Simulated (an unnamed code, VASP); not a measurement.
# Cross-check of SnO2 (Cassiterite) between VASP and the unnamed code

Aim: how closely do two programs agree when they are given the same cell, functional and k mesh? The cell is taken from a series of runs on this material, whose earlier steps may have relaxed, scaled, displaced or heated it; both programs get it as it stands.

Calculated with the unnamed code; plane waves, with VASP 6.6.1 beside it; PBE.

## 1. Starting point

It takes space group P4_2/mnm (No. 136, tetragonal). The conventional cell has a = 4.738 Å, b = 4.738 Å, c = 3.187 Å, α = 90.00°, β = 90.00°, γ = 90.00°. Sn has 6 O at 2.05 to 2.06 Å nearest. Nearest to O lie 3 Sn at 2.05 to 2.06 Å. Farther neighbours and most contacts between anions are not listed.

## 2. VASP: G0W0 gap, PBE

Quasiparticle shifts depend on high empty states and on the cores, so they are the hardest test of two PAW sets.

Lines of VASP's logs that name or quote its potential files are left out.

The run reads the wave functions of an earlier VASP run, which isn't shown here.

Input file INCAR:

```
SYSTEM = SnO2
PREC = Accurate
ENCUT = 440
ISMEAR = 0
SIGMA = 0.01
LREAL = .FALSE.
GGA = PE
NBANDS = 296
ALGO = EVGW0
NELMGW = 1
ENCUTGW = 140
NOMEGA = 64
PRECFOCK = Fast
NBANDSGW = 40
LWAVE = .FALSE.
LCHARG = .FALSE.
```

Input file POSCAR:

```
SnO2
1.0
    4.7380000000      0.0000000000      0.0000000000
    0.0000000000      4.7380000000      0.0000000000
    0.0000000000      0.0000000000      3.1865000000
Sn O
2 4
Direct
    0.0000000000      0.0000000000      0.0000000000
    0.5000000000      0.5000000000      0.5000000000
    0.3053985890      0.3053985890      0.0000000000
    0.1946014110      0.8053985890      0.5000000000
    0.6946014110      0.6946014110      0.0000000000
    0.8053985890      0.1946014110      0.5000000000
```

Input file KPOINTS:

```
Automatic mesh
0
Gamma
4 4 4
0 0 0
```

PAW data sets: Sn_d_GW and O_GW (PBE family, release 64).

Run with:

```
$ mpirun -np 8 vasp_std
```

Numbers of over 12 decimals in the logs are rounded to 6 here.

The log of the run:

```text
[banner, memory and clock lines left out]
running    8 mpi-ranks, on    1 nodes
 distrk:  each k-point on    8 cores,    1 groups
 distr:  one band on    1 cores,    8 groups

 POSCAR found type information on POSCAR SnO
 POSCAR found :  2 types and       6 ions
|                                                                             |
|           W    W    AA    RRRRR   N    N  II  N    N   GGGG   !!!           |
|           W    W   A  A   R    R  NN   N  II  NN   N  G    G  !!!           |
|           W    W  A    A  R    R  N N  N  II  N N  N  G       !!!           |
|           W WW W  AAAAAA  RRRRR   N  N N  II  N  N N  G  GGG   !            |
|           WW  WW  A    A  R   R   N   NN  II  N   NN  G    G                |
|           W    W  A    A  R    R  N    N  II  N    N   GGGG   !!!           |
|                                                                             |
|     For optimal performance we recommend to set                             |
|       NCORE = 2 up to number-of-cores-per-socket                            |
|     NCORE specifies how many cores store one orbital (NPAR=cpu/NCORE).      |
|     This setting can greatly improve the performance of VASP for DFT.       |
|     The default, NCORE=1 might be grossly inefficient on modern             |
|     multi-core architectures or massively parallel machines. Do your        |
|     Unfortunately you need to use the default for GW and RPA                |
|     calculations (for HF NCORE is supported but not extensively tested      |
|     yet).                                                                   |
|                                                                             |

|                                                                             |
|           W    W    AA    RRRRR   N    N  II  N    N   GGGG   !!!           |
|           W    W   A  A   R    R  NN   N  II  NN   N  G    G  !!!           |
|           W    W  A    A  R    R  N N  N  II  N N  N  G       !!!           |
|           W WW W  AAAAAA  RRRRR   N  N N  II  N  N N  G  GGG   !            |
|           WW  WW  A    A  R   R   N   NN  II  N   NN  G    G                |
|           W    W  A    A  R    R  N    N  II  N    N   GGGG   !!!           |
|                                                                             |
|     The default for ENCUTGWSOFT is different in this version of VASP.       |
|     please manually set ENCUTGWSOFT =140 in the INCAR file.                 |
|                                                                             |

 LDA part: xc-table for (Slater+PW92), standard interpolation
 found WAVECAR, reading the header
 POSCAR, INCAR and KPOINTS ok, starting setup
 FFT: planning ... GRIDC
 FFT: planning ... GRID_SOFT
 FFT: planning ... GRID
 reading WAVECAR
 the WAVECAR file was read successfully
 initial charge from wavefunction

 The Fermi energy was updated, please check that it is located mid-gap
 values below the HOMO (VB) or above the LUMO (CB) will cause erroneous energies
 E-fermi :   4.9733

 calculate exact exchange contribution
 the WAVEDER file was read successfully
energies w=
    0.000    0.000    0.504    0.000    1.006    0.000    1.507    0.000
    2.004    0.000    2.496    0.000    2.984    0.000    3.466    0.000
    3.942    0.000    4.412    0.000    4.875    0.000    5.332    0.000
    5.783    0.000    6.227    0.000    6.666    0.000    7.100    0.000
    7.529    0.000    7.954    0.000    8.377    0.000    8.796    0.000
    9.215    0.000    9.632    0.000   10.050    0.000   10.469    0.000
   10.890    0.000   11.315    0.000   11.744    0.000   12.179    0.000
   12.621    0.000   13.072    0.000   13.532    0.000   14.005    0.000
   14.491    0.000   14.993    0.000   15.513    0.000   16.054    0.000
   16.618    0.000   17.209    0.000   17.831    0.000   18.488    0.000
   19.184    0.000   19.927    0.000   20.722    0.000   21.578    0.000
   22.504    0.000   23.512    0.000   24.616    0.000   25.833    0.000
   27.184    0.000   28.694    0.000   30.398    0.000   32.339    0.000
   34.571    0.000   37.168    0.000   40.232    0.000   43.900    0.000
   48.373    0.000   53.947    0.000   61.083    0.000   70.533    0.000
   83.625    0.000  102.936    0.000  134.206    0.000  193.370    0.000
 responsefunction array rank=     280
 LDA part: xc-table for (Slater+PW92), standard interpolation

 allocating   8 responsefunctions rank=   280
 shmem allocating  64 responsefunctions rank=   280
 response function shared by NCSHMEM nodes    1
 Doing            8  frequencies on each core in blocks of           64
NQ=   1    0.0000    0.0000    0.0000,
|.........|.........|.........|.........|.........|.........|.........|.........
 performed       1324000 updates of chi_q(r,r)
 total number of BLAS operations        755.55 Gflops
NQ=   2    0.2500    0.0000    0.0000,
|.........|.........|.........|.........|.........|.........|.........|.........
 performed       3453000 updates of chi_q(r,r)
 total number of BLAS operations       1952.14 Gflops
NQ=   3    0.5000    0.0000    0.0000,
|.........|.........|.........|.........|.........|.........|.........|.........
 performed       5061000 updates of chi_q(r,r)
 total number of BLAS operations       2835.70 Gflops
NQ=   4    0.2500    0.2500    0.0000,
|.........|.........|.........|.........|.........|.........|.........|.........
 performed       6812000 updates of chi_q(r,r)
 total number of BLAS operations       3812.03 Gflops
NQ=   5    0.5000    0.2500    0.0000,
|.........|.........|.........|.........|.........|.........|.........|.........
 performed       8941000 updates of chi_q(r,r)
 total number of BLAS operations       4999.60 Gflops
NQ=   6    0.5000    0.5000    0.0000,
|.........|.........|.........|.........|.........|.........|.........|.........
 performed      10265000 updates of chi_q(r,r)
 total number of BLAS operations       5716.05 Gflops
NQ=   7    0.0000    0.0000    0.2500,
|.........|.........|.........|.........|.........|.........|.........|.........
 performed      11921000 updates of chi_q(r,r)
 total number of BLAS operations       6710.85 Gflops
NQ=   8    0.2500    0.0000    0.2500,
|.........|.........|.........|.........|.........|.........|.........|.........
 performed      14335000 updates of chi_q(r,r)
 total number of BLAS operations       8160.77 Gflops
NQ=   9    0.5000    0.0000    0.2500,
|.........|.........|.........|.........|.........|.........|.........|.........
 performed      16464000 updates of chi_q(r,r)
 total number of BLAS operations       9348.34 Gflops
NQ=  10    0.2500    0.2500    0.2500,
|.........|.........|.........|.........|.........|.........|.........|.........
 performed      18688000 updates of chi_q(r,r)
 total number of BLAS operations      10626.60 Gflops
NQ=  11    0.5000    0.2500    0.2500,
|.........|.........|.........|.........|.........|.........|.........|.........
 performed      21102000 updates of chi_q(r,r)
 total number of BLAS operations      12034.49 Gflops
NQ=  12    0.5000    0.5000    0.2500,
|.........|.........|.........|.........|.........|.........|.........|.........
 performed      22758000 updates of chi_q(r,r)
 total number of BLAS operations      12986.20 Gflops
NQ=  13    0.0000    0.0000    0.5000,
|.........|.........|.........|.........|.........|.........|.........|.........
 performed      24082000 updates of chi_q(r,r)
 total number of BLAS operations      13758.83 Gflops
NQ=  14    0.2500    0.0000    0.5000,
|.........|.........|.........|.........|.........|.........|.........|.........
 performed      26211000 updates of chi_q(r,r)
 total number of BLAS operations      15019.47 Gflops
NQ=  15    0.5000    0.0000    0.5000,
|.........|.........|.........|.........|.........|.........|.........|.........
 performed      27819000 updates of chi_q(r,r)
 total number of BLAS operations      15916.57 Gflops
NQ=  16    0.2500    0.2500    0.5000,
|.........|.........|.........|.........|.........|.........|.........|.........
 performed      29570000 updates of chi_q(r,r)
 total number of BLAS operations      16983.67 Gflops
NQ=  17    0.5000    0.2500    0.5000,
|.........|.........|.........|.........|.........|.........|.........|.........
 performed      31699000 updates of chi_q(r,r)
 total number of BLAS operations      18281.66 Gflops
NQ=  18    0.5000    0.5000    0.5000,
|.........|.........|.........|.........|.........|.........|.........|.........
 performed      33023000 updates of chi_q(r,r)
 total number of BLAS operations      19065.77 Gflops
 resolving degeneracies of screened two electron integrals

 calculate QP shifts <psi_nk| G(iteration)W_0 |psi_nk>: iteration 1
 entering main loop
```

From OUTCAR (step 2):

```text
ion  position               nearest neighbor table
   1  0.000  0.000  0.000-   3 2.05   5 2.05   4 2.06   6 2.06   4 2.06   6 2.06
   2  0.500  0.500  0.500-   4 2.05   6 2.05   5 2.06   3 2.06   3 2.06   5 2.06
   3  0.305  0.305  0.000-   1 2.05   2 2.06   2 2.06
   4  0.195  0.805  0.500-   2 2.05   1 2.06   1 2.06
   5  0.695  0.695  0.000-   1 2.05   2 2.06   2 2.06
   6  0.805  0.195  0.500-   2 2.05   1 2.06   1 2.06

  LATTYP: Found a simple tetragonal cell.
 ALAT       =     4.7380000000
 C/A-ratio  =     0.6725411566

 Subroutine GETGRP returns: Found 16 space group operations
 (whereof  8 operations were pure point group operations)

The static configuration has the point symmetry D_2h.
 The point group associated with its full space group is D_4h.

 Found     18 irreducible k-points:

   k-points           NKPTS =     18   k-points in BZ     NKDIM =     64   number of bands    NBANDS=    296

   dimension x,y,z NGX =    32 NGY =   32 NGZ =   24
   dimension x,y,z NGXF=    64 NGYF=   64 NGZF=   48

   ENCUT  =  440.0 eV  32.34 Ry    5.69 a.u.   8.10  8.10  5.45*2*pi/ulx,y,z

   NELECT =      52.0000    total number of electrons

  energy-cutoff  :      440.00
  volume of cell :       71.53
      direct lattice vectors                 reciprocal lattice vectors
     4.738000000  0.000000000  0.000000000     0.211059519  0.000000000  0.000000000
     0.000000000  4.738000000  0.000000000     0.000000000  0.211059519  0.000000000
     0.000000000  0.000000000  3.186500000     0.000000000  0.000000000  0.313823945

 k-points in reciprocal lattice and weights: Automatic mesh
   0.00000000  0.00000000  0.00000000       0.016
   0.25000000  0.00000000  0.00000000       0.062
   0.50000000  0.00000000  0.00000000       0.031
   0.25000000  0.25000000  0.00000000       0.062
   0.50000000  0.25000000  0.00000000       0.062
   0.50000000  0.50000000  0.00000000       0.016
   0.00000000  0.00000000  0.25000000       0.031
   0.25000000  0.00000000  0.25000000       0.125
   0.50000000  0.00000000  0.25000000       0.062
[...]
0.50000000  0.25000000  0.50000000       0.062
   0.50000000  0.50000000  0.50000000       0.016

 E-fermi :   4.9733

 QP shifts <psi_nk| G(iteration)W_0 |psi_nk>: iteration 1
 for sc-GW calculations column KS-energies equals QP-energies in previous step
 and V_xc(KS)=  KS-energies - (<T + V_ion + V_H > + <T+V_H+V_ion>^1  + <V_x>^1)
 k-point   1 :       0.0000    0.0000    0.0000
  band No.  KS-energies  QP-energies   sigma(KS)   V_xc(KS)     V^pw_x(r,r')   Z            occupation Imag(sigma)
    ...
     23       3.1093       2.3926     -20.6420     -19.6921     -24.7642       0.7545       2.0000       0.0864
     24       3.5744       2.8603     -20.6194     -19.6609     -25.2856       0.7450       2.0000       0.0914
     25       3.5744       2.8603     -20.6194     -19.6609     -25.2856       0.7450       2.0000       0.0914
     26       4.3663       3.6003     -21.0521     -20.0267     -26.0327       0.7470       2.0000       0.0913
     27       5.5802       6.2938     -14.1282     -15.0011     -10.8567       0.8175       0.0000      -0.0284
     28      10.5516      11.6200     -13.2469     -14.5940      -8.8203       0.7931       0.0000      -0.0639
     29      10.6786      11.3313     -10.6176     -11.4144      -6.2716       0.8192       0.0000      -0.0621
     30      10.6786      11.3313     -10.6176     -11.4144      -6.2716       0.8192       0.0000      -0.0621
    ...

 k-point   2 :       0.2500    0.0000    0.0000
  band No.  KS-energies  QP-energies   sigma(KS)   V_xc(KS)     V^pw_x(r,r')   Z            occupation Imag(sigma)
    ...
     23       3.1257       2.4161     -20.6548     -19.7147     -24.7738       0.7548       2.0000       0.0862
     24       3.1507       2.4564     -20.6832     -19.7632     -24.7930       0.7547       2.0000       0.0859
     25       3.6183       2.8911     -20.6287     -19.6541     -25.3194       0.7463       2.0000       0.0917
     26       4.0792       3.2780     -20.6366     -19.5622     -25.5437       0.7457       2.0000       0.0919
     27       6.8840       7.7272     -15.3719     -16.4226     -12.4033       0.8024       0.0000      -0.0299
     28      10.0573      11.1272     -13.9782     -15.3277      -9.8313       0.7928       0.0000      -0.0596
     29      10.9650      11.6276     -10.6506     -11.4610      -6.3352       0.8176       0.0000      -0.0631
     30      11.1531      11.8949     -10.8487     -11.7604      -6.3898       0.8136       0.0000      -0.0655
    ...

 k-point   3 :       0.5000    0.0000    0.0000
  band No.  KS-energies  QP-energies   sigma(KS)   V_xc(KS)     V^pw_x(r,r')   Z            occupation Imag(sigma)
    ...
     23       3.1555       2.4613     -20.6809     -19.7617     -24.7918       0.7553       2.0000       0.0859
     24       3.1555       2.4613     -20.6809     -19.7617     -24.7918       0.7553       2.0000       0.0859
     25       3.7334       2.9633     -20.5367     -19.5035     -25.2973       0.7454       2.0000       0.0924
     26       3.7334       2.9633     -20.5367     -19.5035     -25.2973       0.7454       2.0000       0.0924
     27       8.7816       9.8538     -15.2951     -16.6461     -11.6985       0.7937       0.0000      -0.0478
     28       8.7816       9.8538     -15.2951     -16.6461     -11.6985       0.7937       0.0000      -0.0478
     29      11.4667      12.2004     -10.8786     -11.7821      -6.4981       0.8121       0.0000      -0.0661
     30      11.4667      12.2004     -10.8786     -11.7821      -6.4981       0.8121       0.0000      -0.0661
    ...

 k-point   4 :       0.2500    0.2500    0.0000
  band No.  KS-energies  QP-energies   sigma(KS)   V_xc(KS)     V^pw_x(r,r')   Z            occupation Imag(sigma)
    ...
     23       3.0704       2.3449     -20.5784     -19.6158     -24.7017       0.7537       2.0000       0.0866
     24       3.1572       2.4647     -20.6808     -19.7644     -24.7889       0.7557       2.0000       0.0858
     25       3.5248       2.7396     -20.4792     -19.4207     -25.3021       0.7419       2.0000       0.0945
     26       3.8813       3.0470     -20.4563     -19.3346     -25.3963       0.7438       2.0000       0.0938
     27       7.6747       8.6337     -15.5542     -16.7559     -12.3688       0.7980       0.0000      -0.0362
     28       9.7985      10.8809     -14.1421     -15.5057     -10.0222       0.7937       0.0000      -0.0576
     29      11.3491      12.0932     -10.8288     -11.7440      -6.3954       0.8130       0.0000      -0.0661
     30      11.4145      12.2155     -11.7396     -12.7316      -7.5099       0.8075       0.0000      -0.0673
    ...

[... 4 further parts left out ...]
```

(Part 1 of 2 ends here.)

[Lines on the potential files, build, host, timing and source positions are cut from VASP's logs without a mark.]

[Logs are printed without paths, hosts, clocks, repeated set-up lines and the standing remarks that a program may print on its own settings, such as how far it seeks lower states.]

[Hosts, paths, dates, database ids (printed as entryN), source tags and the programs' standing remarks are cut or masked in the printed files.]

[VASP runs that did not converge can be left out without a line of their own.]
